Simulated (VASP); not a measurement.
# HfW2 (Fd-3m) in VASP: single point with r2SCAN

Aim: the single point of HfW2 with r2SCAN.

All numbers are computed with VASP 6.6.1; they aren't measurements. Logs are shortened: lines on timing, memory, paths and dates and some standing lists are left out, and cuts for length are marked.

## (1) The cell of the first run

Symmetry: Fd-3m, No. 227, cubic system. Conventional cell: a = 7.594 Å, b = 7.594 Å, c = 7.594 Å, α = 90.00°, β = 90.00°, γ = 90.00°. W (site symmetry -3m) has 6 W at 2.68 Å and 6 Hf at 3.15 Å within 3.5 Å. Within 4.1 Å of Hf (site symmetry -43m) lie 12 W at 3.15 Å and 4 Hf at 3.29 Å.

## (2) Single point, r2SCAN

The input, POSCAR:

```
HfW2
1.0
    0.0000000000      3.7967620000      3.7967620000
    3.7967620000      0.0000000000      3.7967620000
    3.7967620000      3.7967620000      0.0000000000
W Hf
4 2
Direct
    0.6250000000      0.6250000000      0.6250000000
    0.1250000000      0.6250000000      0.6250000000
    0.6250000000      0.6250000000      0.1250000000
    0.6250000000      0.1250000000      0.6250000000
    0.0000000000      0.0000000000      0.0000000000
    0.2500000000      0.2500000000      0.2500000000
```

The input, INCAR.step1:

```
PREC = Accurate ; ENCUT = 520
ISMEAR = -1 ; SIGMA = 0.1
LREAL = F ; LASPH = T
NELM = 80 ; NBANDS = 47
GGA = PE ; ALGO = Normal
EDIFF = 1E-4 ; LWAVE = T
LCHARG = F
```

The input, INCAR.step2:

```
PREC = Accurate ; ENCUT = 520
EDIFF = 1E-7 ; ISMEAR = -1
SIGMA = 0.1 ; LREAL = F
LASPH = T ; NELM = 80
ALGO = Normal ; ISIF = 2
LWAVE = F ; LCHARG = T
METAGGA = R2SCAN ; LMIXTAU = T
LELF = T ; LVHAR = T
NBANDS = 47 ; ISTART = 1
```

The input, KPOINTS:

```
Automatic mesh
0
Gamma
  8 8 8
```

Potentials or basis: VASP PAW PBE potentials, release 64 (W_sv, Hf_pv).

Command:

```bash
$ cat potpaw_PBE.64/W_sv/POTCAR potpaw_PBE.64/Hf_pv/POTCAR > POTCAR
$ cp INCAR.step1 INCAR
$ mpirun -np 1 vasp_std > vasp.out
$ cp INCAR.step2 INCAR
$ mpirun -np 1 vasp_std > vasp.out
```

OUTCAR:

```text
PREC = Accurate
   ENCUT = 520
   EDIFF = 1E-7
   ISMEAR = -1
   LREAL = F
   LASPH = T
   NELM = 80
   ISIF = 2
   METAGGA = R2SCAN
   ISTART = 1

 ion  position               nearest neighbor table
   1  0.625  0.625  0.625-   2 2.68   3 2.68   4 2.68   3 2.68   4 2.68   2 2.68   6 3.15   5 3.15
                             6 3.15   5 3.15   6 3.15   5 3.15
   2  0.125  0.625  0.625-   1 2.68   3 2.68   4 2.68   1 2.68   3 2.68   4 2.68   6 3.15   5 3.15
                             5 3.15   6 3.15   5 3.15   6 3.15
   3  0.625  0.625  0.125-   1 2.68   1 2.68   2 2.68   4 2.68   4 2.68   2 2.68   6 3.15   5 3.15
                             6 3.15   5 3.15   6 3.15   5 3.15
   4  0.625  0.125  0.625-   1 2.68   3 2.68   1 2.68   2 2.68   3 2.68   2 2.68   6 3.15   5 3.15
                             6 3.15   5 3.15   6 3.15   5 3.15
   5  0.000  0.000  0.000-   1 3.15   1 3.15   2 3.15   3 3.15   4 3.15   3 3.15   1 3.15   2 3.15
                             4 3.15   4 3.15   3 3.15   2 3.15   6 3.29   6 3.29   6 3.29   6 3.29
   6  0.250  0.250  0.250-   2 3.15   3 3.15   4 3.15   1 3.15   1 3.15   4 3.15   1 3.15   2 3.15
                             3 3.15   2 3.15   3 3.15   4 3.15   5 3.29   5 3.29   5 3.29   5 3.29

  LATTYP: Found a face centered cubic cell.
 ALAT       =     7.5935240000

  Lattice vectors:

 A1 = (   0.0000000000,   3.7967620000,   3.7967620000)
 A2 = (   3.7967620000,   0.0000000000,   3.7967620000)
 A3 = (   3.7967620000,   3.7967620000,   0.0000000000)

Analysis of symmetry for initial positions (statically):
=====================================================================
 Subroutine PRICEL returns:
 Original cell was already a primitive cell.

 Routine SETGRP: Setting up the symmetry group for a
 face centered cubic supercell.

 Subroutine GETGRP returns: Found 48 space group operations
 (whereof 24 operations were pure point group operations)
 out of a pool of 48 trial point group operations.

The static configuration has the point symmetry T_d .
 The point group associated with its full space group is O_h .

Analysis of symmetry for dynamics (positions and initial velocities):
=====================================================================
 Subroutine PRICEL returns:
 Original cell was already a primitive cell.

 Routine SETGRP: Setting up the symmetry group for a
 face centered cubic supercell.

 Subroutine GETGRP returns: Found 48 space group operations
 (whereof 24 operations were pure point group operations)
 out of a pool of 48 trial point group operations.

The dynamic configuration has the point symmetry T_d .
 The point group associated with its full space group is O_h .

 Subroutine INISYM returns: Found 48 space group operations
 (whereof 24 operations are pure point group operations),
 and found     1 'primitive' translations

----------------------------------------------------------------------------------------

                                     Primitive cell

  volume of cell :     109.4637

  direct lattice vectors                    reciprocal lattice vectors
     0.000000000  3.796762000  3.796762000    -0.131691162  0.131691162  0.131691162
     3.796762000  0.000000000  3.796762000     0.131691162 -0.131691162  0.131691162
     3.796762000  3.796762000  0.000000000     0.131691162  0.131691162 -0.131691162

  length of vectors
     5.369432314  5.369432314  5.369432314     0.228095784  0.228095784  0.228095784

  position of ions in fractional coordinates (direct lattice)
     0.625000000  0.625000000  0.625000000
     0.125000000  0.625000000  0.625000000
     0.625000000  0.625000000  0.125000000
     0.625000000  0.125000000  0.625000000
     0.000000000  0.000000000  0.000000000
     0.250000000  0.250000000  0.250000000

  ion indices of the primitive-cell ions
   primitive index   ion index
                 1           1
                 2           2
                 3           3
                 4           4
                 5           5
                 6           6

----------------------------------------------------------------------------------------

 KPOINTS: Automatic mesh

Automatic generation of k-mesh.
 Grid dimensions read from file:
 generate k-points for:    8    8    8

 Generating k-lattice:

  Cartesian coordinates                     Fractional coordinates (reciprocal lattice)
    -0.016461395  0.016461395  0.016461395     0.125000000  0.000000000  0.000000000
     0.016461395 -0.016461395  0.016461395     0.000000000  0.125000000  0.000000000
     0.016461395  0.016461395 -0.016461395     0.000000000  0.000000000  0.125000000

  Length of vectors
     0.028511973  0.028511973  0.028511973

  Shift w.r.t. Gamma in fractional coordinates (k-lattice)
     0.000000000  0.000000000  0.000000000

 Subroutine IBZKPT returns following result:
 ===========================================

 Found     29 irreducible k-points:

 Following reciprocal coordinates:
            Coordinates               Weight
  0.000000  0.000000  0.000000      1.000000
  0.125000  0.000000  0.000000      8.000000
  0.250000  0.000000  0.000000      8.000000
  0.375000  0.000000  0.000000      8.000000
  0.500000  0.000000  0.000000      4.000000
  0.125000  0.125000  0.000000      6.000000
[... 16 lines left out ...]
  0.500000  0.250000  0.125000     48.000000
 -0.375000  0.250000  0.125000     24.000000
 [... further k-points ...]
   k-points           NKPTS =     29   k-points in BZ     NKDIM =     29   number of bands    NBANDS=     47
   number of dos      NEDOS =    301   number of ions     NIONS =      6
   total plane-waves  NPLWV =  64000
   dimension x,y,z NGX =    40 NGY =   40 NGZ =   40
   dimension x,y,z NGXF=    80 NGYF=   80 NGZF=   80
   ions per type =               4   2
   NGX,Y,Z   is equivalent  to a cutoff of  12.38, 12.38, 12.38 a.u.
   NGXF,Y,Z  is equivalent  to a cutoff of  24.77, 24.77, 24.77 a.u.
 SYSTEM =  unknown system
   PREC   = accura    normal or accurate (medium, high low for compatibility)
   ISTART =      1    job   : 0-new  1-cont  2-samecut
   ICHARG =      0    charge: 1-file 2-atom 10-const
   ISPIN  =      1    spin polarized calculation?
   LNONCOLLINEAR =      F non collinear calculations
   LSORBIT =      F    spin-orbit coupling
   LASPH  =      T    aspherical Exc in radial PAW
   ENCUT  =  520.0 eV  38.22 Ry    6.18 a.u.   9.98  9.98  9.98*2*pi/ulx,y,z
   NELM   =     80;   NELMIN=  2; NELMDL=  0     # of ELM steps
   EDIFF  = 0.1E-06   stopping-criterion for ELM
   LREAL  =      F    real-space projection
   EDIFFG = 0.1E-05   stopping-criterion for IOM
   NSW    =      0    number of steps for IOM
   IBRION =     -1    ionic relax: 0-MD 1-quasi-New 2-CG
   NFREE  =      0    steps in history (QN), initial steepest desc. (CG)
   ISIF   =      2    stress and relaxation
   ISYM   =      2    0-nonsym 1-usesym 2-fastsym
   POTIM  = 0.5000    time-step for ionic-motion
   TEBEG  =    0.0;   TEEND  =   0.0 temperature during run
   PSTRESS=    0.0 pullay stress
   NELECT =      76.0000    total number of electrons
   NUPDOWN=      -1.0000    fix difference up-down
   EMIN   =  10.00;   EMAX   =-10.00  energy-range for DOS
   EFERMI =   0.00;   METHOD = LEGACY
   ISMEAR =    -1;   SIGMA  =   0.10  broadening in eV -4-tet -1-fermi 0-gaus
   EFERMI_NEDOS =   21; number of points for ismear=-14 and -15
   IALGO  =     38    algorithm
   IMIX   =      4    mixing-type and parameters
     AMIX     =   0.40;   BMIX     =  1.00
     AMIX_MAG =   1.60;   BMIX_MAG =  1.00
  volume/ion in A,a.u.               =      18.24       123.12
  Fermi-wavevector in a.u.,A,eV,Ry     =   1.449626  2.739396 28.591497  2.101416
  Thomas-Fermi vector in A             =   2.567331
   LORBIT       =      0    0 simple, 1 ext, 2 COOP (PROOUT), +10 PAW based schemes
   METAGGA = R2SCAN    functional components
   LHFCALC =     F    Hartree Fock is set to
   AEXX    =    0.0000 exact exchange contribution
   IVDW    =     0    specifies the selected vdW correction
   LEPSILON=     F    determine dielectric tensor
   LRPA    =     F    only Hartree local field effects (RPA)
 non-spin polarized calculation
  energy-cutoff  :      520.00
  volume of cell :      109.46
 maximum number of plane-waves:      2996
   NGX = 19   NGY = 19   NGZ = 19

 number of electron      75.9999997 magnetization

 Free energy of the ion-electron system (eV)
  ---------------------------------------------------
  ext. energy  EPLUGINS =         0.00000000
  ---------------------------------------------------
  free energy    TOTEN  =      -296.80645066 eV

  energy without entropy =     -296.72808369  energy(sigma->0) =     -296.76726718

 E-fermi :   7.8806     XC(G=0): -13.7291

 val. band max:        7.7876768781   @ k =   0.1250   0.0000   0.0000
 cond. band min:       7.8947056525   @ k =   0.5000   0.3750   0.0000
 fundamental gap:      0.1070287744
 Fermi energy:         7.8805978667

 k-point     1 :       0.0000    0.0000    0.0000
  band No.  band energies     occupation
      1     -67.5497      2.00000
      2     -67.3786      2.00000
      3     -67.3786      2.00000
      4     -67.3786      2.00000
      5     -32.2460      2.00000
      6     -31.4768      2.00000
[... 39 lines left out ...]
     46      10.6168      0.00000
     47      12.2443      0.00000

 k-point     2 :       0.1250    0.0000    0.0000
  band No.  band energies     occupation
      1     -67.5449      2.00000
      2     -67.3835      2.00000
      3     -67.3786      2.00000
      4     -67.3786      2.00000
      5     -32.2059      2.00000
      6     -31.4651      2.00000
[... 39 lines left out ...]
     46      10.6406      0.00000
     47      12.2185      0.00000

 k-point     3 :       0.2500    0.0000    0.0000
  band No.  band energies     occupation
      1     -67.5320      2.00000
      2     -67.3967      2.00000
      3     -67.3786      2.00000
      4     -67.3786      2.00000
      5     -32.1026      2.00000
      6     -31.4213      2.00000
[... 1039 lines left out ...]
     46      11.4106      0.00000
     47      11.4869      0.00000

 k-point    24 :      -0.3750    0.2500    0.1250
  band No.  band energies     occupation
      1     -67.4948      2.00000
      2     -67.4343      2.00000
      3     -67.3786      2.00000
      4     -67.3786      2.00000
      5     -31.8314      2.00000
      6     -31.3941      2.00000
[... 39 lines left out ...]
     46      11.1989      0.00000
     47      11.4367      0.00000

 [... further k-points ...]

------------------------ aborting loop because EDIFF is reached ----------------------------------------

  FORCE on cell =-STRESS in cart. coord.  units (eV):
  Direction    XX          YY          ZZ          XY          YZ          ZX
  --------------------------------------------------------------------------------------
  -------------------------------------------------------------------------------------
  Total       -0.4364837     -0.4364837     -0.4364837      0.0000000     -0.0000000     -0.0000000
  in kB       -6.3886412     -6.3886412     -6.3886412      0.0000000     -0.0000000     -0.0000000
  external PRESSURE =      -6.3886412 kB  Pullay stress =       0.0000000 kB

 VOLUME and BASIS-vectors are now :
 -----------------------------------------------------------------------------
  energy-cutoff  :      520.00
  volume of cell :      109.46
      direct lattice vectors                 reciprocal lattice vectors
     0.000000000  3.796762000  3.796762000    -0.131691162  0.131691162  0.131691162
     3.796762000  0.000000000  3.796762000     0.131691162 -0.131691162  0.131691162
     3.796762000  3.796762000  0.000000000     0.131691162  0.131691162 -0.131691162

 POSITION                                       TOTAL-FORCE (eV/Angst)
 -----------------------------------------------------------------------------------
      4.74595      4.74595      4.74595         0.000000      0.000000     -0.000000
      4.74595      2.84757      2.84757         0.000000      0.000000     -0.000000
      2.84757      2.84757      4.74595         0.000000      0.000000     -0.000000
      2.84757      4.74595      2.84757         0.000000      0.000000     -0.000000
      0.00000      0.00000      0.00000         0.000000      0.000000      0.000000
      1.89838      1.89838      1.89838        -0.000000     -0.000000     -0.000000
 -----------------------------------------------------------------------------------
    total drift:                                0.000000      0.000000      0.000000

  FREE ENERGIE OF THE ION-ELECTRON SYSTEM (eV)
  ---------------------------------------------------
  free  energy   TOTEN  =      -296.8064506639 eV

  energy  without entropy=     -296.7280836915  energy(sigma->0) =     -296.76726718
```

Run time: 23 min. Hardware: 1 thread of Oxide Virtual Turin-like, shared host; peak memory 0.29 GiB.

Results:

| Property | Result |
| --- | --- |
| Free energy | -296.8065 eV |
| Pressure | -0.6 GPa |
| Band gap on the k mesh | zero (band 38 reaches 9.36 eV, above the bottom of band 39 at 7.52 eV) |

Levels at points of the mesh, in eV from the Fermi level:
```
           k point  band 36  band 37  band 38  band 39  band 40  band 41
(0.00, 0.00, 0.00)     0.06     0.06     1.48     1.48     1.48     2.13
(0.50, 0.00, 0.00)    -1.20    -1.13    -1.13     1.71     1.71     2.02
(0.50, 0.50, 0.00)    -1.31    -1.24    -1.24    -0.36    -0.36     1.95
```

Caveat: the PAW data sets were made with another functional, which shifts forces and pressure a little; spin-orbit coupling is left out, which moves the levels of the heavy elements.
